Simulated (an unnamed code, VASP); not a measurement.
# Cross-check of AlAs between VASP and the unnamed code

Aim: how closely do two programs agree when they are given the same cell, functional and k mesh? The cell is taken from a series of runs on this material, whose earlier steps may have relaxed, scaled, displaced or heated it; both programs get it as it stands.

Main program and level: unnamed code; plane waves, with VASP 6.6.1 beside it; LDA.

### Step 1. The structure

It takes space group Imm2 (No. 44, orthorhombic). Conventional cell: a = 3.901 Å, b = 3.982 Å, c = 5.684 Å, α = 90.00°, β = 90.00°, γ = 90.00°. Nearest to Al lie 4 As at 2.42 to 2.44 Å. Nearest to As lie 4 Al at 2.42 to 2.44 Å. Farther neighbours are not listed.

As a file:

```cif
data_structure
_symmetry_space_group_name_H-M 'P 1'
_symmetry_Int_Tables_number 1
_cell_length_a 3.9804
_cell_length_b 3.9804
_cell_length_c 3.9006
_cell_angle_alpha 60.661
_cell_angle_beta 60.661
_cell_angle_gamma 60.029
_cell_volume 44.14
loop_
_atom_site_label
_atom_site_type_symbol
_atom_site_fract_x
_atom_site_fract_y
_atom_site_fract_z
_atom_site_occupancy
Al1 Al 0.00157 0.00157 0.99843 1
As2 As 0.74843 0.74843 0.75157 1
```

### Step 2. VASP: zone-centre phonons, LDA

Second derivatives magnify differences that forces hide, and they need a tight electronic threshold.

Lines of VASP's logs that name or quote its potential files are left out.

File INCAR:

```
SYSTEM = AlAs
PREC = Accurate
ENCUT = 500
EDIFF = 1E-08
NELM = 120
ISMEAR = 0
SIGMA = 0.01
LREAL = .FALSE.
ALGO = Normal
GGA = PW92
NBANDS = 10
LORBIT = 11
LWAVE = .FALSE.
LCHARG = .FALSE.
ISIF = 2
IBRION = 8
LASPH = .TRUE.
GGA_COMPAT = .FALSE.
EFERMI = MIDGAP
KPAR = 2
```

File POSCAR:

```
AlAs
1.0
   -0.0288389564      2.7869869348      2.8417534101
    2.7869869348     -0.0288389564      2.8417534101
    2.7581479784      2.7581479784      0.0000000000
Al As
1 1
Direct
    0.0015723852      0.0015723852      0.9984276148
    0.7484276148      0.7484276148      0.7515723852
```

File KPOINTS:

```
Automatic mesh
0
Gamma
12 12 12
0 0 0
```

PAW data sets: Al and As (LDA family, release 64).

The run is started by

```sh
> mpirun -np 2 vasp_std
```

Numbers of over 12 decimals in the logs are rounded to 6 here.

The program printed:

```text
[banner, memory and clock lines left out]
running    2 mpi-ranks, on    1 nodes
 distrk:  each k-point on    1 cores,    2 groups
 distr:  one band on    1 cores,    1 groups

 POSCAR found type information on POSCAR AlAs
 POSCAR found :  2 types and       2 ions
|                                                                             |
|               ----> ADVICE to this user running VASP <----                  |
|                                                                             |
|     You enforced a specific xc type in the INCAR file but a different       |
|     [... a line on the potential file left out ...]
|     I HOPE YOU KNOW WHAT YOU ARE DOING!                                     |
|                                                                             |

 LDA part: xc-table for (Slater(with rela. corr.)+PW92), standard interpolation
 POSCAR, INCAR and KPOINTS ok, starting setup
 FFT: planning ... GRIDC
 FFT: planning ... GRID_SOFT
 FFT: planning ... GRID
 WAVECAR not read
 entering main loop
       N       E                     dE             d eps       ncg     rms          rms(c)
DAV:   1     0.130219037987E+02    0.13022E+02   -0.29942E+03  5664   0.584E+02
DAV:   2    -0.989604118538E+01   -0.22918E+02   -0.21969E+02  7240   0.903E+01
DAV:   3    -0.108242688535E+02   -0.92823E+00   -0.92676E+00  6882   0.191E+01
DAV:   4    -0.108307107189E+02   -0.64419E-02   -0.64414E-02  6688   0.187E+00
DAV:   5    -0.108307853628E+02   -0.74644E-04   -0.74643E-04  6670   0.193E-01    0.345E+00
DAV:   6    -0.105662510161E+02    0.26453E+00   -0.42966E-01  6034   0.255E+00    0.194E+00
DAV:   7    -0.105065675076E+02    0.59684E-01   -0.19941E-01  6790   0.183E+00    0.672E-01
DAV:   8    -0.105030512311E+02    0.35163E-02   -0.13808E-02  5992   0.582E-01    0.903E-02
DAV:   9    -0.105030126522E+02    0.38579E-04   -0.74620E-04  6232   0.150E-01    0.405E-02
DAV:  10    -0.105030228326E+02   -0.10180E-04   -0.37158E-05  6236   0.332E-02    0.115E-02
DAV:  11    -0.105030241562E+02   -0.13236E-05   -0.27244E-06  6702   0.990E-03    0.668E-03
DAV:  12    -0.105030237843E+02    0.37191E-06   -0.14872E-06  6034   0.501E-03    0.927E-04
DAV:  13    -0.105030237898E+02   -0.54939E-08   -0.45505E-08  6564   0.143E-03
   1 F= -.10503024E+02 E0= -.10503024E+02  d E =0.000000E+00
 Linear response reoptimize wavefunctions to high precision
DAV:   1    -0.105030237896E+02    0.19833E-09   -0.17255E-09  6084   0.234E-04
DAV:   2    -0.105030237896E+02   -0.16144E-10   -0.67440E-11  3044   0.556E-05
 Linear response DOF=           4
 Linear response progress:
  Degree of freedom:   1/  4
       N       E                     dE             d eps       ncg     rms          rms(c)
RMM:   1    -0.709306427322E-02   -0.70931E-02    0.30747E-05 41746   0.540E-01
RMM:   2    -0.591850232460E-02    0.11746E-02   -0.48078E-04 26846   0.134E-01    0.499E-02
RMM:   3    -0.585969091006E-02    0.58811E-04   -0.15304E-05 28921   0.246E-02    0.302E-02
RMM:   4    -0.582957220187E-02    0.30119E-04   -0.10464E-05 28233   0.206E-02    0.224E-03
RMM:   5    -0.582198955674E-02    0.75826E-05   -0.17184E-07 29887   0.292E-03    0.669E-04
RMM:   6    -0.581925808061E-02    0.27315E-05    0.28729E-08 29736   0.844E-04    0.222E-04
RMM:   7    -0.581886663989E-02    0.39144E-06   -0.63464E-09 30064   0.218E-04    0.419E-05
RMM:   8    -0.581883987695E-02    0.26763E-07   -0.42622E-09 30376   0.387E-05    0.171E-05
RMM:   9    -0.581884504214E-02   -0.51652E-08   -0.39177E-09 30677   0.170E-05    0.243E-06
 first order change of Fermi-energy   0.53482E-05
 force on displaced ion       1 direction 1 :  -9.648  -0.090  -0.000
 Linear response progress:
  Degree of freedom:   2/  4
       N       E                     dE             d eps       ncg     rms          rms(c)
RMM:   1    -0.707586593663E-02   -0.70759E-02    0.14284E-03 12980   0.546E-01
RMM:   2    -0.600301466934E-02    0.10729E-02   -0.47482E-04  8700   0.132E-01    0.505E-02
RMM:   3    -0.594898735543E-02    0.54027E-04   -0.15110E-05  9257   0.250E-02    0.305E-02
RMM:   4    -0.592707247020E-02    0.21915E-04   -0.10960E-05  9079   0.208E-02    0.254E-03
RMM:   5    -0.591938861501E-02    0.76839E-05   -0.35644E-07  9498   0.318E-03    0.666E-04
RMM:   6    -0.591680301709E-02    0.25856E-05   -0.24767E-08  9532   0.840E-04    0.246E-04
RMM:   7    -0.591633153739E-02    0.47148E-06   -0.17905E-08  9559   0.235E-04    0.561E-05
RMM:   8    -0.591625978016E-02    0.71757E-07   -0.23294E-09  9682   0.503E-05    0.173E-05
RMM:   9    -0.591627211833E-02   -0.12338E-07   -0.15410E-10  9862   0.175E-05    0.380E-06
RMM:  10    -0.591626845646E-02    0.36619E-08    0.16614E-09  9888   0.773E-06    0.882E-07
 first order change of Fermi-energy   0.13844E+01
 force on displaced ion       1 direction 3 :   0.000   0.000  -9.798
 Linear response progress:
  Degree of freedom:   3/  4
       N       E                     dE             d eps       ncg     rms          rms(c)
RMM:   1    -0.460687999354E-01   -0.46069E-01    0.84000E-02 40444   0.118E+00
RMM:   2    -0.461347546877E-01   -0.65955E-04   -0.89578E-04 27728   0.200E-01    0.884E-02
RMM:   3    -0.462861969532E-01   -0.15144E-03   -0.75219E-05 28693   0.441E-02    0.499E-02
RMM:   4    -0.466634224781E-01   -0.37723E-03   -0.62778E-05 28172   0.391E-02    0.645E-03
RMM:   5    -0.466576373766E-01    0.57851E-05   -0.18862E-06 29541   0.774E-03    0.220E-03
RMM:   6    -0.466527879338E-01    0.48494E-05   -0.41667E-08 30417   0.111E-03    0.130E-03
RMM:   7    -0.466497976787E-01    0.29903E-05    0.18964E-09 30200   0.363E-04    0.197E-04
RMM:   8    -0.466496116040E-01    0.18607E-06    0.23383E-09 30970   0.879E-05    0.178E-05
RMM:   9    -0.466496451959E-01   -0.33592E-07    0.23278E-09 31102   0.285E-05    0.294E-06
RMM:  10    -0.466496538414E-01   -0.86455E-08    0.13780E-09 31892   0.156E-05    0.211E-06
 first order change of Fermi-energy   0.81343E-04
 force on displaced ion       2 direction 1 :  -9.648  -0.089   0.001
 Linear response progress:
  Degree of freedom:   4/  4
       N       E                     dE             d eps       ncg     rms          rms(c)
RMM:   1    -0.461373646395E-01   -0.46137E-01    0.86206E-02 12777   0.118E+00
RMM:   2    -0.462634717494E-01   -0.12611E-03   -0.90911E-04  8970   0.200E-01    0.903E-02
RMM:   3    -0.464168714687E-01   -0.15340E-03   -0.83761E-05  9203   0.455E-02    0.508E-02
RMM:   4    -0.468031137854E-01   -0.38624E-03   -0.70527E-05  9038   0.404E-02    0.670E-03
RMM:   5    -0.467974139522E-01    0.56998E-05   -0.23156E-06  9445   0.820E-03    0.229E-03
RMM:   6    -0.467921886140E-01    0.52253E-05   -0.41752E-08  9700   0.116E-03    0.131E-03
RMM:   7    -0.467895653052E-01    0.26233E-05   -0.11006E-08  9633   0.362E-04    0.217E-04
RMM:   8    -0.467893800823E-01    0.18522E-06   -0.24367E-09  9843   0.911E-05    0.203E-05
RMM:   9    -0.467893260035E-01    0.54079E-07    0.87329E-11 10003   0.291E-05    0.706E-06
RMM:  10    -0.467893473016E-01   -0.21298E-07    0.23940E-09 10075   0.162E-05    0.259E-06
RMM:  11    -0.467893471467E-01    0.15491E-09    0.21286E-10  9117   0.114E-05    0.920E-07
 first order change of Fermi-energy  -0.13838E+01
 force on displaced ion       2 direction 3 :   0.000   0.000  -9.798
 Linear response finished
```

From OUTCAR (step 2):

```text
ion  position               nearest neighbor table
   1  0.002  0.002  0.998-   2 2.42   2 2.42   2 2.44   2 2.44
   2  0.748  0.748  0.752-   1 2.42   1 2.42   1 2.44   1 2.44

  LATTYP: Found a body centered orthorhombic cell.
 ALAT       =     3.9006102781
 B/A-ratio  =     1.0209118268
 C/A-ratio  =     1.4570814347

 Subroutine GETGRP returns: Found  4 space group operations
 (whereof  4 operations were pure point group operations)

The static configuration has the point symmetry C_2v.

 Found    280 irreducible k-points:

   k-points           NKPTS =    280   k-points in BZ     NKDIM =    280   number of bands    NBANDS=     10

   dimension x,y,z NGX =    30 NGY =   30 NGZ =   28
   dimension x,y,z NGXF=    60 NGYF=   60 NGZF=   56

   ENCUT  =  500.0 eV  36.75 Ry    6.06 a.u.   7.26  7.26  7.11*2*pi/ulx,y,z

   NELECT =       8.0000    total number of electrons

 k-points in reciprocal lattice and weights: Automatic mesh
   0.00000000  0.00000000  0.00000000       0.001
   0.08333333  0.00000000  0.00000000       0.002
   0.16666667  0.00000000  0.00000000       0.002
   0.25000000  0.00000000  0.00000000       0.002
   0.33333333  0.00000000  0.00000000       0.002
   0.41666667  0.00000000  0.00000000       0.002
   0.50000000  0.00000000  0.00000000       0.001
   0.08333333  0.08333333  0.00000000       0.001
   0.16666667  0.08333333  0.00000000       0.002
[...]
0.25000000  0.25000000  0.50000000       0.001
  -0.25000000  0.25000000  0.50000000       0.001

 average (electrostatic) potential at core
       1 -74.1178       2 -52.7668

  Total        0.4082025      0.4082025      0.0946004      0.3184441      0.0000000      0.0000000
  in kB       14.8165295     14.8165295      3.4337118     11.5585666      0.0000000      0.0000000
  external PRESSURE =      11.0222569 kB  Pullay stress =       0.0000000 kB

  energy-cutoff  :      500.00
  volume of cell :       44.14
      direct lattice vectors                 reciprocal lattice vectors
    -0.028838956  2.786986935  2.841753410    -0.177567797  0.177567797  0.175947708
     2.786986935 -0.028838956  2.841753410     0.177567797 -0.177567797  0.175947708
     2.758147978  2.758147978  0.000000000     0.181281064  0.181281064 -0.175947708

 POSITION                                       TOTAL-FORCE (eV/Angst)
 -----------------------------------------------------------------------------------
      2.75815      2.75815      0.00894        -0.000000     -0.000000      0.002955
      4.13722      4.13722      4.25369         0.000000      0.000000     -0.002955
 -----------------------------------------------------------------------------------
    total drift:                                0.000000      0.000000     -0.000082

 Eigenvectors and eigenvalues of the dynamical matrix
 ----------------------------------------------------

   1 f  =   10.987050 THz    69.033669 2PiTHz  366.488527 cm-1    45.438766 meV
             X         Y         Z           dx          dy          dz
      2.758148  2.758148  0.008937     0.000000    0.000000    0.857456
      4.137222  4.137222  4.253693     0.000000   -0.000000   -0.514558

   2 f  =   10.953075 THz    68.820198 2PiTHz  365.355247 cm-1    45.298257 meV
             X         Y         Z           dx          dy          dz
      2.758148  2.758148  0.008937    -0.606314   -0.606314   -0.000000
      4.137222  4.137222  4.253693     0.363845    0.363845   -0.000000

   3 f  =   10.851774 THz    68.183709 2PiTHz  361.976226 cm-1    44.879312 meV
             X         Y         Z           dx          dy          dz
      2.758148  2.758148  0.008937    -0.606305    0.606305    0.000000
      4.137222  4.137222  4.253693     0.363861   -0.363861    0.000000

   4 f/i=    0.000021 THz     0.000131 2PiTHz    0.000694 cm-1     0.000086 meV
             X         Y         Z           dx          dy          dz
      2.758148  2.758148  0.008937     0.000001    0.000001   -0.514558
      4.137222  4.137222  4.253693     0.000001    0.000001   -0.857456

   5 f/i=    0.000063 THz     0.000393 2PiTHz    0.002085 cm-1     0.000259 meV
             X         Y         Z           dx          dy          dz
      2.758148  2.758148  0.008937    -0.363845   -0.363845   -0.000001
      4.137222  4.137222  4.253693    -0.606314   -0.606314   -0.000001

   6 f/i=    0.000221 THz     0.001391 2PiTHz    0.007384 cm-1     0.000916 meV
             X         Y         Z           dx          dy          dz
      2.758148  2.758148  0.008937     0.363861   -0.363861   -0.000000
      4.137222  4.137222  4.253693     0.606304   -0.606305   -0.000000

 ELASTIC MODULI CONTR FROM IONIC RELAXATION (kBar)
 Direction    XX          YY          ZZ          XY          YZ          ZX
 --------------------------------------------------------------------------------
 XX          -0.4135     -0.4135     -0.8954    -10.4288     -0.0000      0.0000
 YY          -0.4135     -0.4135     -0.8954    -10.4288     -0.0000      0.0000
 ZZ          -0.8954     -0.8954     -1.9389    -22.5826     -0.0000     -0.0000
 XY         -10.4288    -10.4288    -22.5826   -263.0267     -0.0000      0.0000
 YZ          -0.0000     -0.0000     -0.0000     -0.0000   -274.1092    -24.0368
 ZX           0.0000      0.0000     -0.0000      0.0000    -24.0368   -266.4340
 --------------------------------------------------------------------------------
```

The gap is read on the k-mesh alone, so it is an upper bound where the band edges lie off the mesh. Energies printed during the response cycles are not total energies of the cell.

(Continued in part 2 of 2.)

[Lines on the potential files, build, host, timing and source positions are cut from VASP's logs without a mark.]

[Logs are printed without paths, hosts, clocks, repeated set-up lines and the standing remarks that a program may print on its own settings, such as how far it seeks lower states.]

[Hosts, paths, dates, database ids (printed as entryN), source tags and the programs' standing remarks are cut or masked in the printed files.]

[VASP runs that did not converge can be left out without a line of their own.]
